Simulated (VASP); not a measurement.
# BiPbIO2: what each functional gives, and what it costs, part 2 of 2

Wanted: bands and gap of BiPbIO2 from one functional after another. LASPH is on for some levels and off for others; the table marks which. The start is a computed cell from the Materials Project.

VASP 6.6.1, plane waves and PAW; the level of theory is named at each step.

So far, least gap on mesh and path (eV): step 2 (bands, level LDA) 1.65; step 3 (bands, level PBEsol) 1.67; step 4 (bands, level r2SCAN) 2.11; step 5 (bands, level TB-mBJ) 2.54.

**6. Bands with BLYP**

This step: BLYP; plane waves and PAW (Bi_d, Pb_d, I, O) (VASP 6.6.1).

BLYP comes from molecular chemistry and underbinds dense solids.

The input, INCAR:

```
SYSTEM = BiPbIO2
PREC = Accurate
ENCUT = 520
EDIFF = 1E-06
NELM = 100
ISMEAR = 0
SIGMA = 0.02
LREAL = .FALSE.
ALGO = Normal
GGA = B5
ALDAX = 1
AGGAX = 1
AGGAC = 1
ALDAC = 0
NBANDS = 39
LORBIT = 11
LWAVE = .FALSE.
LCHARG = .FALSE.
KPAR = 8
```

The input, POSCAR:

```
BiPbIO2
1.0
   -2.0367310000      2.0367310000      6.9416400000
    2.0367310000     -2.0367310000      6.9416400000
    2.0367310000      2.0367310000     -6.9416400000
Bi Pb I O
1 1 1 2
Direct
    0.3342220000      0.3342220000      0.0000000000
    0.6595680000      0.6595680000      0.0000000000
    0.9933470000      0.9933470000      0.0000000000
    0.7564310000      0.2564310000      0.5000000000
    0.2564310000      0.7564310000      0.5000000000
```

The input, KPOINTS:

```
Automatic mesh
0
Gamma
5 5 5
0 0 0
```

The input, KPOINTS_OPT:

```
Line mode
16
Line-mode
Reciprocal
  0.00000000   0.00000000   0.00000000 GAMMA
 -0.50000000   0.50000000   0.00000000 X

 -0.50000000   0.50000000   0.00000000 X
 -0.50000000   0.50000000  -0.04304405 Y

 -0.50000000   0.50000000  -0.04304405 Y
 -0.27152203   0.27152203  -0.27152203 S

 -0.27152203   0.27152203  -0.27152203 S
  0.00000000   0.00000000   0.00000000 GAMMA

  0.00000000   0.00000000   0.00000000 GAMMA
  0.50000000   0.50000000  -0.50000000 Z

  0.50000000   0.50000000  -0.50000000 Z
  0.27152203   0.72847797  -0.72847797 S1

  0.27152203   0.72847797  -0.72847797 S1
  0.00000000   0.50000000  -0.50000000 N

  0.00000000   0.50000000  -0.50000000 N
 -0.25000000   0.75000000  -0.25000000 P

 -0.25000000   0.75000000  -0.25000000 P
  0.04304405   0.95695595  -0.50000000 Y1

  0.04304405   0.95695595  -0.50000000 Y1
  0.50000000   0.50000000  -0.50000000 Z

 -0.50000000   0.50000000   0.00000000 X
 -0.25000000   0.75000000  -0.25000000 P
```

The projector-augmented-wave data sets are Bi_d, Pb_d, I and O (PBE family, release 64).

On the command line:

```console
mpirun -np 8 vasp_std
```

Elapsed: 8.2 min, on 8 MPI ranks of AMD EPYC 7R43, shared host; peak memory 3.4 GiB.

At this level the cell is under a pressure of 3.8 GPa, so at these settings it is away from equilibrium.

The electronic bands at the labelled points (eV, zero at the valence-band top; v1 is the highest filled band, c1 the lowest empty one):

| point | v4 | v3 | v2 | v1 | c1 | c2 | c3 | c4 |
| --- | --- | --- | --- | --- | --- | --- | --- | --- |
| Γ | -1.50 | -0.48 | -0.48 | -0.46 | 1.83 | 4.51 | 5.16 | 5.16 |
| 0.47 of the way | -1.10 | -1.06 | -0.64 | -0.25 | 2.56 | 4.08 | 4.26 | 5.14 |
| X | -1.63 | -1.19 | -0.91 | -0.65 | 2.15 | 3.76 | 4.29 | 4.40 |
| 0.47 of the way | -1.63 | -1.20 | -0.93 | -0.65 | 2.18 | 3.77 | 4.28 | 4.40 |
| Y | -1.61 | -1.23 | -0.99 | -0.68 | 2.28 | 3.82 | 4.26 | 4.41 |
| 0.53 of the way | -1.35 | -1.11 | -0.89 | -0.68 | 3.51 | 4.00 | 4.47 | 4.83 |
| S | -1.58 | -0.87 | -0.14 | -0.03 | 3.67 | 4.11 | 5.01 | 5.24 |
| 0.47 of the way | -1.11 | -0.76 | -0.37 | -0.22 | 3.19 | 3.91 | 4.53 | 5.00 |
| Γ | -1.50 | -0.48 | -0.48 | -0.46 | 1.83 | 4.51 | 5.16 | 5.16 |
| 0.47 of the way | -1.39 | -0.45 | -0.42 | -0.42 | 1.91 | 4.21 | 4.70 | 4.70 |
| Z | -1.28 | -0.39 | -0.35 | -0.35 | 1.92 | 4.00 | 4.33 | 4.33 |
| 0.53 of the way | -1.68 | -0.72 | -0.20 | -0.07 | 2.78 | 4.11 | 4.72 | 5.34 |
| S1 | -1.58 | -0.87 | -0.14 | -0.03 | 3.67 | 4.11 | 5.01 | 5.24 |
| 0.47 of the way | -1.44 | -0.92 | -0.18 | -0.03 | 3.61 | 4.16 | 4.98 | 5.20 |
| N | -1.28 | -1.01 | -0.20 | -0.03 | 3.58 | 4.18 | 4.97 | 5.17 |
| 0.47 of the way | -1.33 | -1.13 | -0.93 | -0.73 | 3.29 | 3.66 | 4.49 | 5.02 |
| P | -1.91 | -1.19 | -0.95 | -0.65 | 2.74 | 2.74 | 4.30 | 5.51 |
| 0.53 of the way | -1.71 | -1.20 | -0.95 | -0.66 | 2.32 | 3.37 | 4.29 | 4.83 |
| Y1 | -1.61 | -1.23 | -0.99 | -0.68 | 2.28 | 3.82 | 4.26 | 4.41 |
| 0.47 of the way | -1.34 | -1.07 | -1.03 | -0.17 | 3.07 | 4.42 | 4.67 | 5.26 |
| Z | -1.28 | -0.39 | -0.35 | -0.35 | 1.92 | 4.00 | 4.33 | 4.33 |
| jump to X | -1.63 | -1.19 | -0.91 | -0.65 | 2.15 | 3.76 | 4.29 | 4.40 |
| 0.53 of the way | -1.74 | -1.19 | -0.94 | -0.65 | 2.33 | 3.27 | 4.29 | 4.92 |
| P | -1.91 | -1.19 | -0.95 | -0.65 | 2.74 | 2.74 | 4.30 | 5.51 |

Of the projections kept (Bi, Pb, I, O), the largest for each band there; the rest of the weight can lie on other orbitals:

| point | v4 | v3 | v2 | v1 | c1 | c2 | c3 | c4 |
| --- | --- | --- | --- | --- | --- | --- | --- | --- |
| Γ | I 0.67 | I 0.91 | I 0.91 | O 0.63 | Bi 0.63 | Pb 0.54 | Bi 0.60 | Bi 0.60 |
| X | I 0.63 | O 0.96 | I 0.80 | O 0.98 | Bi 0.45 | Bi 0.51 | O 0.42 | O 0.43 |
| Y | I 0.65 | O 0.95 | I 0.81 | O 0.98 | Bi 0.44 | Bi 0.51 | O 0.42 | Pb 0.42 |
| S | O 0.57 | O 0.50 | O 0.48 | I 0.99 | O 0.43 | Bi 0.55 | Bi 0.70 | Bi 0.29 |
| Γ | I 0.67 | I 0.91 | I 0.91 | O 0.63 | Bi 0.63 | Pb 0.54 | Bi 0.60 | Bi 0.60 |
| Z | I 0.48 | O 0.52 | I 0.93 | I 0.93 | Bi 0.71 | Pb 0.67 | Bi 0.53 | Bi 0.53 |

The gap is 1.83 eV, indirect. Against LDA that is +0.18 eV; this run took 1.4 times the core time.

**7. Bands with AM05**

This step: AM05; plane waves and PAW (Bi_d, Pb_d, I, O) (VASP 6.6.1).

AM05 is built from the electron gas and the surface model, and does well on lattice constants.

INCAR: that of step 6 with these lines changed.

```diff
@@ -9,7 +9,3 @@
 ALGO = Normal
-GGA = B5
-ALDAX = 1
-AGGAX = 1
-AGGAC = 1
-ALDAC = 0
+GGA = AM
 NBANDS = 39
```

POSCAR is that of step 6.

KPOINTS is that of step 6.

KPOINTS_OPT is that of step 6.

On the command line:

```console
mpirun -np 8 vasp_std
```

Elapsed: 6.7 min, on 8 MPI ranks; peak memory 3.5 GiB.

At this level the cell is under a tension of 2.6 GPa, so at these settings it is away from equilibrium.

The electronic bands at the labelled points (eV, zero at the valence-band top; v1 is the highest filled band, c1 the lowest empty one):

| point | v4 | v3 | v2 | v1 | c1 | c2 | c3 | c4 |
| --- | --- | --- | --- | --- | --- | --- | --- | --- |
| Γ | -1.50 | -0.51 | -0.51 | -0.47 | 1.73 | 4.44 | 5.13 | 5.13 |
| 0.47 of the way | -1.11 | -1.09 | -0.66 | -0.26 | 2.48 | 4.00 | 4.20 | 5.06 |
| X | -1.68 | -1.19 | -0.94 | -0.62 | 2.04 | 3.69 | 4.17 | 4.32 |
| 0.47 of the way | -1.68 | -1.20 | -0.96 | -0.62 | 2.07 | 3.71 | 4.16 | 4.32 |
| Y | -1.66 | -1.23 | -1.03 | -0.65 | 2.17 | 3.76 | 4.14 | 4.33 |
| 0.53 of the way | -1.35 | -1.14 | -0.93 | -0.69 | 3.45 | 3.94 | 4.39 | 4.76 |
| S | -1.60 | -0.88 | -0.14 | -0.05 | 3.56 | 4.08 | 4.99 | 5.20 |
| 0.47 of the way | -1.13 | -0.77 | -0.36 | -0.25 | 3.14 | 3.80 | 4.42 | 4.99 |
| Γ | -1.50 | -0.51 | -0.51 | -0.47 | 1.73 | 4.44 | 5.13 | 5.13 |
| 0.47 of the way | -1.45 | -0.46 | -0.45 | -0.45 | 1.81 | 4.11 | 4.67 | 4.67 |
| Z | -1.33 | -0.40 | -0.38 | -0.38 | 1.82 | 3.89 | 4.29 | 4.29 |
| 0.53 of the way | -1.70 | -0.74 | -0.23 | -0.06 | 2.73 | 4.00 | 4.69 | 5.28 |
| S1 | -1.60 | -0.88 | -0.14 | -0.05 | 3.56 | 4.08 | 4.99 | 5.20 |
| 0.47 of the way | -1.45 | -0.93 | -0.17 | -0.05 | 3.50 | 4.13 | 4.97 | 5.15 |
| N | -1.27 | -1.03 | -0.19 | -0.05 | 3.47 | 4.15 | 4.95 | 5.11 |
| 0.47 of the way | -1.34 | -1.17 | -0.96 | -0.74 | 3.22 | 3.58 | 4.42 | 4.95 |
| P | -1.92 | -1.19 | -0.99 | -0.62 | 2.64 | 2.64 | 4.18 | 5.47 |
| 0.53 of the way | -1.76 | -1.20 | -0.98 | -0.63 | 2.21 | 3.29 | 4.17 | 4.77 |
| Y1 | -1.66 | -1.23 | -1.03 | -0.65 | 2.17 | 3.76 | 4.14 | 4.33 |
| 0.47 of the way | -1.40 | -1.12 | -1.03 | -0.17 | 3.02 | 4.36 | 4.60 | 5.20 |
| Z | -1.33 | -0.40 | -0.38 | -0.38 | 1.82 | 3.89 | 4.29 | 4.29 |
| jump to X | -1.68 | -1.19 | -0.94 | -0.62 | 2.04 | 3.69 | 4.17 | 4.32 |
| 0.53 of the way | -1.80 | -1.19 | -0.97 | -0.62 | 2.22 | 3.19 | 4.17 | 4.85 |
| P | -1.92 | -1.19 | -0.99 | -0.62 | 2.64 | 2.64 | 4.18 | 5.47 |

Of the projections kept (Bi, Pb, I, O), the largest for each band there; the rest of the weight can lie on other orbitals:

| point | v4 | v3 | v2 | v1 | c1 | c2 | c3 | c4 |
| --- | --- | --- | --- | --- | --- | --- | --- | --- |
| Γ | O 0.88 | I 0.90 | I 0.90 | O 0.65 | Bi 0.61 | Pb 0.51 | Bi 0.60 | Bi 0.60 |
| X | I 0.61 | O 0.96 | I 0.77 | O 0.98 | Bi 0.44 | Bi 0.50 | O 0.42 | O 0.44 |
| Y | I 0.63 | O 0.95 | I 0.78 | O 0.98 | Bi 0.43 | Bi 0.50 | O 0.42 | O 0.43 |
| S | O 0.56 | O 0.52 | O 0.49 | I 0.99 | O 0.44 | Bi 0.54 | Bi 0.69 | Bi 0.29 |
| Γ | O 0.88 | I 0.90 | I 0.90 | O 0.65 | Bi 0.61 | Pb 0.51 | Bi 0.60 | Bi 0.60 |
| Z | I 0.49 | O 0.53 | I 0.93 | I 0.93 | Bi 0.69 | Pb 0.64 | Bi 0.52 | Bi 0.52 |

The gap is 1.73 eV, indirect. Against LDA that is +0.07 eV; the cost is about the same.

**8. Starting orbitals for the hybrid**

This step: PBEsol; plane waves and PAW (Bi_d, Pb_d, I, O) (VASP 6.6.1).

A hybrid converges badly from random orbitals, so a cheap semilocal run writes a WAVECAR on the same mesh first.

The input, INCAR:

```
SYSTEM = BiPbIO2
PREC = Accurate
ENCUT = 520
EDIFF = 1E-05
NELM = 100
ISMEAR = 0
SIGMA = 0.02
LREAL = .FALSE.
ALGO = Normal
GGA = PS
NBANDS = 30
LORBIT = 11
LWAVE = .TRUE.
LCHARG = .FALSE.
KPAR = 8
```

POSCAR is that of step 7.

KPOINTS is that of step 7.

On the command line:

```console
mpirun -np 8 vasp_std
```

Wall time 67 s (8 MPI ranks); peak memory 3.3 GiB.

The gap is read on the k-mesh alone, so it is an upper bound where the band edges lie off the mesh.

This step gave:

| Quantity | Value |
| --- | --- |
| SCF cycles | 13 |
| bands | 30 |
| free energy (TOTEN) | -26.04 eV |
| Fermi energy | 4.69 eV |
| pressure | -3.252 GPa |
| valence top at k | -0.4, -0.4, 0.2 |
| least direct gap at k | 0, 0, 0 |
| gap on the k-mesh | 1.709 eV |
| least direct gap on the k-mesh | 2.151 eV |

Force by atom:

| atom | x (eV/Å) | y (eV/Å) | z (eV/Å) | size |
| --- | --- | --- | --- | --- |
| Bi1 | 0.000 | 0.000 | -0.336 | 0.336 |
| Pb2 | 0.000 | 0.000 | 0.371 | 0.371 |
| I3 | 0.000 | 0.000 | -0.085 | 0.085 |
| O4 | 0.000 | 0.000 | 0.025 | 0.025 |
| O5 | 0.000 | 0.000 | 0.025 | 0.025 |

**9. Bands with HSE06**

This step: HSE06; plane waves and PAW (Bi_d, Pb_d, I, O) (VASP 6.6.1).

HSE06 mixes in a quarter of exact exchange at short range, at far higher cost; in semiconductors this cures much of the gap error, while metals seldom gain.

The input, INCAR:

```
SYSTEM = BiPbIO2
PREC = Accurate
ENCUT = 520
EDIFF = 1E-06
NELM = 100
ISMEAR = 0
SIGMA = 0.02
LREAL = .FALSE.
ALGO = Normal
LHFCALC = .TRUE.
AEXX = 0.25
GGA = PE
HFSCREEN = 0.2
LASPH = .TRUE.
NBANDS = 30
PRECFOCK = Fast
LORBIT = 11
LWAVE = .FALSE.
LCHARG = .FALSE.
KPAR = 8
```

POSCAR is that of step 8.

KPOINTS is that of step 8.

KPOINTS_OPT: that of step 7 with these lines changed.

```diff
@@ -1,3 +1,3 @@
 Line mode
-16
+6
 Line-mode
```

The WAVECAR or CHGCAR of an earlier step is read.

On the command line:

```console
mpirun -np 8 vasp_std
```

The job ended after 81 min (8 MPI ranks).

The run was cut off at its time limit.

More ranks or a longer limit would be the way on.

**10. Dielectric constant for the exchange share**

This step: PBEsol; plane waves and PAW (Bi_d, Pb_d, I, O) (VASP 6.6.1).

A dielectric-dependent hybrid needs the dielectric constant, which this PBEsol response run is meant to supply.

The input, INCAR:

```
SYSTEM = BiPbIO2
PREC = Accurate
ENCUT = 520
EDIFF = 1E-08
NELM = 100
ISMEAR = 0
SIGMA = 0.01
LREAL = .FALSE.
ALGO = Normal
GGA = PS
NBANDS = 30
LORBIT = 11
LWAVE = .FALSE.
LCHARG = .FALSE.
KPAR = 8
LEPSILON = .TRUE.
```

POSCAR is that of step 9.

The input, KPOINTS:

```
Automatic mesh
0
Gamma
14 14 14
0 0 0
```

On the command line:

```console
mpirun -np 8 vasp_std
```

The job ended after 11 min (8 MPI ranks).

The run was cut off at its time limit.

More ranks or a longer limit would be the way on.

**11. Bands with HSE03**

This step: HSE03; plane waves and PAW (Bi_d, Pb_d, I, O) (VASP 6.6.1).

HSE03, as typed here, screens exact exchange more strongly than HSE06 (HFSCREEN 0.3 against 0.2).

The input, INCAR:

```
SYSTEM = BiPbIO2
PREC = Accurate
ENCUT = 520
EDIFF = 1E-06
NELM = 100
ISMEAR = 0
SIGMA = 0.02
LREAL = .FALSE.
ALGO = Normal
LHFCALC = .TRUE.
AEXX = 0.25
GGA = PE
HFSCREEN = 0.3
LASPH = .TRUE.
NBANDS = 30
PRECFOCK = Fast
LORBIT = 11
LWAVE = .FALSE.
LCHARG = .FALSE.
KPAR = 8
```

POSCAR is that of step 10.

The input, KPOINTS:

```
Automatic mesh
0
Gamma
5 5 5
0 0 0
```

KPOINTS_OPT is that of step 9.

On the command line:

```console
mpirun -np 8 vasp_std
```

The job ended after 58 min (8 MPI ranks).

The run was cut off at its time limit.

More ranks or a longer limit would be the way on.

**12. The ladder as a table**

This step: ladder of functionals on one cell; plane waves and PAW (VASP 6.6.1).

This step runs nothing: it gathers the runs above.

A gap of 0 means none; cost is the wall time of each run, as given at its step, times its ranks, without the set-up around it; LASPH differs between rows, which moves results and costs too. Results by level, by row:

| level | gap (eV) | least direct gap (eV) | pressure (GPa) | cost (core minutes) | LASPH |
| --- | --- | --- | --- | --- | --- |
| LDA | 1.652 | 2.013 | -5.27 | 46 | off |
| PBEsol | 1.674 | 2.075 | -3.27 | 47.2 | off |
| r2SCAN | 2.106 | 2.524 | -1.88 | 190 | on |
| TB-mBJ | 2.537 | 2.825 | - | 179 | on |
| BLYP | 1.835 | 2.198 | 3.82 | 65.9 | off |
| AM05 | 1.727 | 2.113 | -2.57 | 53.5 | off |

**13. What came out**

| Item | Value |
| --- | --- |
| gap, LDA | 1.65 eV |
| gap, PBEsol | 1.67 eV |
| gap, r2SCAN | 2.11 eV |
| gap, TB-mBJ | 2.54 eV |
| gap, BLYP | 1.83 eV |
| gap, AM05 | 1.73 eV |

For BiPbIO2 the functional decides between a gap of 1.65 eV (LDA) and 2.54 eV (TB-mBJ), while across these levels the cost spans a factor of 4.1. All levels use one geometry and one mesh, kept coarse to afford the hybrids, so no gap here is fully converged. Costs come from a shared host. Not obtained: HSE06, because the run hit its time limit. Not obtained: the dielectric constant with PBEsol, because the run hit its time limit. Not obtained: HSE03, because the run hit its time limit. Spin-orbit coupling is left out, and with elements this heavy it would split and shift bands near the edges, and it can change the kind of a small gap. These are single-particle gaps of a static lattice, without excitons or temperature. LASPH is on for some levels and off for others, so differences between them are not the functional's alone.

[Lines on the potential files, build, host, timing and source positions are cut from VASP's logs without a mark.]

[Logs are printed without paths, hosts, clocks, repeated set-up lines and the standing remarks that a program may print on its own settings, such as how far it seeks lower states.]

[Hosts, paths, dates, database ids (printed as entryN), source tags and the programs' standing remarks are cut or masked in the printed files.]

[A measured line is paired with the nearest computed mode of its activity, which favours agreement.]

[In band tables of VASP the shares of atoms and orbitals are scaled to a sum of 1 inside the atoms' spheres.]
